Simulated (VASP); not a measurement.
These are r2SCAN meta-GGA, VASP's PBE PAW potentials (set 64) (plane waves; VASP) values and carry that method's errors. For the first row: Numerical set-up: 520 eV cut-off, 16×16×16 Γ-centred mesh, first-order Methfessel-Paxton smearing of 0.10 eV, potentials Pd.

```
system    energy (eV/atom)
--------  ----------------
Pd (fcc)          -22.9471
Pd atom           -18.7796
```

Atoms are spin-polarised in a large box without symmetry, with the spin fixed by Hund's rule, and may not be in the lowest state of each functional; no zero-point energy is added.

The cohesive energy of Pd, the free atom's energy less the solid's energy per atom, is -18.7796 − (-22.9471) = 4.168 eV/atom. Measured: 3.930 eV/atom at 0 K (as given by Daniel Mejia-Rodriguez et al., Physical Review B (2018), arXiv:1807.09216; static lattice: zero-point vibration energy added).

The solid is Pd in the fcc structure.
